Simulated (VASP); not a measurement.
# TlCl: band edges, masses and strain, part 3 of 3

Aim: the gap of TlCl, the masses at its band edges and their response to strain. The start is a computed cell from the Materials Project.

VASP 6.6.1, plane waves and PAW; the level of theory is named at each step.

So far, least gap on mesh and path (eV): step 3 (bands on a dense mesh) 2.14; step 8 (bands on the mesh of the strain series) 2.14; step 10 (bands of the strained cell, strain hydrostatic -0.5 %) 2.09; step 12 (bands of the strained cell, strain hydrostatic 0.5 %) 2.19; step 14 (bands of the strained cell, strain along x -0.5 %) 2.13.

### 16. Bands of the strained cell, strain along x 0.5 % (continued)

Electronic bands along the path, in eV, zero at the valence-band top; v1 is the highest filled band, c1 the lowest empty one:

```tsv
point	v4	v3	v2	v1	c1	c2	c3	c4
Γ	-4.13	-1.81	-1.81	-1.80	6.68	6.75	6.75	8.72
0.53 of the way	-4.48	-2.07	-2.04	-1.13	3.79	5.96	6.01	6.88
X	-3.62	-3.08	-2.29	-2.27	4.82	6.01	6.06	6.22
0.53 of the way	-4.02	-2.96	-2.40	-1.52	4.80	5.02	5.16	7.71
Y	-4.22	-2.69	-2.67	-0.91	4.20	4.81	4.85	9.54
0.53 of the way	-4.28	-2.80	-2.33	-1.09	4.17	4.75	5.14	8.51
S	-4.31	-2.84	-2.03	-1.33	4.15	4.74	5.40	8.01
0.53 of the way	-4.69	-2.06	-1.63	-0.73	3.64	5.14	5.37	9.22
Γ	-4.13	-1.81	-1.81	-1.80	6.68	6.75	6.75	8.72
0.47 of the way	-4.47	-2.01	-2.01	-1.06	3.86	6.06	6.06	7.09
Z	-3.62	-3.07	-2.28	-2.28	4.77	6.06	6.06	6.24
0.53 of the way	-3.91	-3.00	-2.20	-1.91	4.76	5.11	5.83	7.07
S1	-4.31	-2.84	-2.03	-1.33	4.15	4.74	5.40	8.01
0.53 of the way	-4.87	-2.11	-1.76	-0.49	2.82	4.71	4.85	9.30
N	-5.08	-1.64	-1.63	0.00	2.16	4.57	4.60	9.06
0.53 of the way	-4.71	-2.29	-2.00	-0.68	3.18	4.81	4.93	9.54
P	-4.20	-2.69	-2.69	-0.94	4.19	4.86	4.86	9.55
0.47 of the way	-4.29	-2.86	-2.05	-1.36	4.17	4.79	5.39	7.96
Y1	-4.22	-2.69	-2.67	-0.91	4.20	4.81	4.85	9.54
0.47 of the way	-4.02	-2.94	-2.42	-1.48	4.75	4.99	5.19	7.78
Z	-3.62	-3.07	-2.28	-2.28	4.77	6.06	6.06	6.24
jump to X	-3.62	-3.08	-2.29	-2.27	4.82	6.01	6.06	6.22
0.53 of the way	-4.00	-2.96	-2.43	-1.51	4.80	4.97	5.20	7.73
P	-4.20	-2.69	-2.69	-0.94	4.19	4.86	4.86	9.55
```

Of the projections kept (Tl, Cl), the largest for each band there; the rest of the weight can lie on other orbitals:

```tsv
point	v4	v3	v2	v1	c1	c2	c3	c4
Γ	Tl 0.88	Cl 0.98	Cl 0.98	Cl 0.98	Tl 0.92	Tl 0.91	Tl 0.91	Tl 1.00
X	Tl 0.99	Cl 0.89	Cl 0.94	Cl 0.94	Cl 0.60	Tl 0.69	Tl 0.68	Tl 1.00
Y	Tl 0.82	Cl 0.91	Cl 0.91	Cl 0.74	Tl 0.92	Cl 0.52	Cl 0.52	Tl 0.93
S	Tl 0.79	Cl 0.90	Cl 0.95	Cl 0.66	Tl 0.64	Cl 0.56	Tl 0.78	Tl 0.92
Γ	Tl 0.88	Cl 0.98	Cl 0.98	Cl 0.98	Tl 0.92	Tl 0.91	Tl 0.91	Tl 1.00
Z	Tl 0.99	Cl 0.89	Cl 0.94	Cl 0.94	Cl 0.60	Tl 0.69	Tl 0.69	Tl 1.00
```

The path shows a direct gap of 2.16 eV (valence top at N, conduction bottom at N).

### 17. Deformation of the gap

This step: gap under strain, LDA; plane waves and PAW (VASP 6.6.1).

The slopes are differences of the gaps above.

This step runs nothing: it gathers the runs above.

Linear strain along the axis, or along all three; slopes differ where strain splits an edge or moves it to another point. Gap under strain:

```tsv
strain	gap at -0.5 % (eV)	gap unstrained (eV)	gap at +0.5 % (eV)	slope under compression (eV per unit strain)	slope under tension (eV per unit strain)
hydrostatic	2.091	2.143	2.193	10.4	9.96
along x	2.126	2.143	2.16	3.48	3.3
```

### 18. Orbitals for bands with HSE06

This step: PBE; plane waves and PAW (Tl_d, Cl) (VASP 6.6.1).

The hybrid starts from PBE orbitals, which saves many expensive cycles.

Contents of INCAR:

```
SYSTEM = TlCl
PREC = Accurate
ENCUT = 400
EDIFF = 1E-05
NELM = 100
ISMEAR = 0
SIGMA = 0.02
LREAL = .FALSE.
ALGO = Normal
GGA = PE
NBANDS = 16
LORBIT = 11
LWAVE = .TRUE.
LCHARG = .FALSE.
KPAR = 4
```

Contents of POSCAR:

```
TlCl
1.0
    0.0000000000      3.2195510000      3.2195510000
    3.2195510000      0.0000000000      3.2195510000
    3.2195510000      3.2195510000      0.0000000000
Tl Cl
1 1
Direct
    0.0000000000      0.0000000000      0.0000000000
    0.5000000000      0.5000000000      0.5000000000
```

Contents of KPOINTS:

```
Automatic mesh
0
Gamma
4 4 4
0 0 0
```

PAW data sets: Tl_d and Cl (LDA family, release 64).

Launch:

```sh
> mpirun -np 4 vasp_std
```

Run time: 3.4 s. Hardware: 4 MPI ranks of Intel Xeon 6975P-C (Granite Rapids), shared host; peak memory 0.61 GiB; 9.5 s of CPU time.

The PAW data sets were made with LDA, a small mismatch for this functional.

A gap read on the k-mesh alone can miss the band edges.

This step gave:

- bands: 16
- irreducible k points: 8
- symmetry operations: 48
- free energy (TOTEN): -6.097 eV
- Fermi energy: 1.780 eV
- pressure: 0.7343 GPa
- gap on the k-mesh: 2.426 eV
- least direct gap on the k-mesh: 2.426 eV

At this level the gap is 2.43 eV on the k-mesh of the self-consistent run, which can miss the band edges.

### 19. Bands with HSE06

This step: HSE06; plane waves and PAW (Tl_d, Cl) (VASP 6.6.1).

A quarter of screened exact exchange corrects much of the semilocal gap error; its cost forces a coarser mesh.

Contents of INCAR:

```
SYSTEM = TlCl
PREC = Accurate
ENCUT = 400
EDIFF = 1E-06
NELM = 100
ISMEAR = 0
SIGMA = 0.02
LREAL = .FALSE.
ALGO = Normal
LHFCALC = .TRUE.
AEXX = 0.25
GGA = PE
HFSCREEN = 0.2
LASPH = .TRUE.
NBANDS = 16
PRECFOCK = Fast
LORBIT = 11
LWAVE = .FALSE.
LCHARG = .FALSE.
KPAR = 4
ISIF = 2
```

POSCAR is that of step 18.

KPOINTS is that of step 18.

Contents of KPOINTS_OPT:

```
Line mode
8
Line-mode
Reciprocal
  0.00000000   0.00000000   0.00000000 GAMMA
  0.50000000   0.00000000   0.50000000 X

  0.50000000   0.00000000   0.50000000 X
  0.50000000   0.25000000   0.75000000 W

  0.50000000   0.25000000   0.75000000 W
  0.37500000   0.37500000   0.75000000 K

  0.37500000   0.37500000   0.75000000 K
  0.00000000   0.00000000   0.00000000 GAMMA

  0.00000000   0.00000000   0.00000000 GAMMA
  0.50000000   0.50000000   0.50000000 L

  0.50000000   0.50000000   0.50000000 L
  0.62500000   0.25000000   0.62500000 U

  0.62500000   0.25000000   0.62500000 U
  0.50000000   0.25000000   0.75000000 W

  0.50000000   0.25000000   0.75000000 W
  0.50000000   0.50000000   0.50000000 L

  0.50000000   0.50000000   0.50000000 L
  0.37500000   0.37500000   0.75000000 K

  0.62500000   0.25000000   0.62500000 U
  0.50000000   0.00000000   0.50000000 X
```

The WAVECAR or CHGCAR of an earlier step is read.

Launch:

```sh
> mpirun -np 4 vasp_std
```

Run time: 40 s. Hardware: 4 MPI ranks.

The run ended with an error.

VASP's message: “internal error in CHECK_GEN_LAYOUT: G-vectors changed at ik:12 old: 1206 new: 1205”. No number of this run is used.

### 20. Bands with HSE06 (run 2)

INCAR is that of step 19.

POSCAR is that of step 19.

KPOINTS is that of step 19.

Launch:

```sh
> mpirun -np 4 vasp_std
```

Wall time 24 s (4 MPI ranks); peak memory 0.97 GiB.

The k-mesh is coarse for exact exchange; levels may shift by about 0.1 eV on a finer one. This run has no path, so its gap is read on the mesh alone, an upper bound where the band edges lie off the mesh.

This step gave:

```yaml
electronic_steps: 7
free_energy_toten: -7.293 eV
fermi_energy: 1.255 eV
pressure: 0.6298 GPa
least_gap_on_mesh_and_path: 3.199 eV
least_direct_gap_on_mesh_and_path: 3.199 eV
```

At this level the gap is 3.20 eV.

### 21. What came out

```
gap, LDA                                                               : 2.14 eV
gap with spin-orbit coupling                                           : 1.99 eV
gap, HSE06 without spin-orbit coupling                                 : 3.20 eV
electron masses, over edge bands and x, y, z, with spin-orbit coupling : 0.34 to 0.34 electron masses
hole masses, over edge bands and x, y, z, with spin-orbit coupling     : 0.44 to 0.44 electron masses
mean electronic dielectric constant                                    : 4.50
```

**Reading.** In this Fm-3m structure, which need not be the stable phase, the LDA gap is 2.14 eV and direct. Spin-orbit coupling changes the gap by -0.16 eV. HSE06, on a coarser mesh, gives 3.20 eV, 1.06 eV more. The two step lengths give masses within 1 % of each other, so the edges are near parabolic along x, y and z; other directions were not tested. Stretching all axes by 0.5 % moves the gap by +50 meV. Where a small direct gap sets a mass, a semilocal functional that makes the gap too small makes the mass too light; phonons, excitons and temperature are left out.

[Lines on the potential files, build, host, timing and source positions are cut from VASP's logs without a mark.]

[Logs are printed without paths, hosts, clocks, repeated set-up lines and the standing remarks that a program may print on its own settings, such as how far it seeks lower states.]

[Hosts, paths, dates, database ids (printed as entryN), source tags and the programs' standing remarks are cut or masked in the printed files.]

[In band tables of VASP the shares of atoms and orbitals are scaled to a sum of 1 inside the atoms' spheres.]
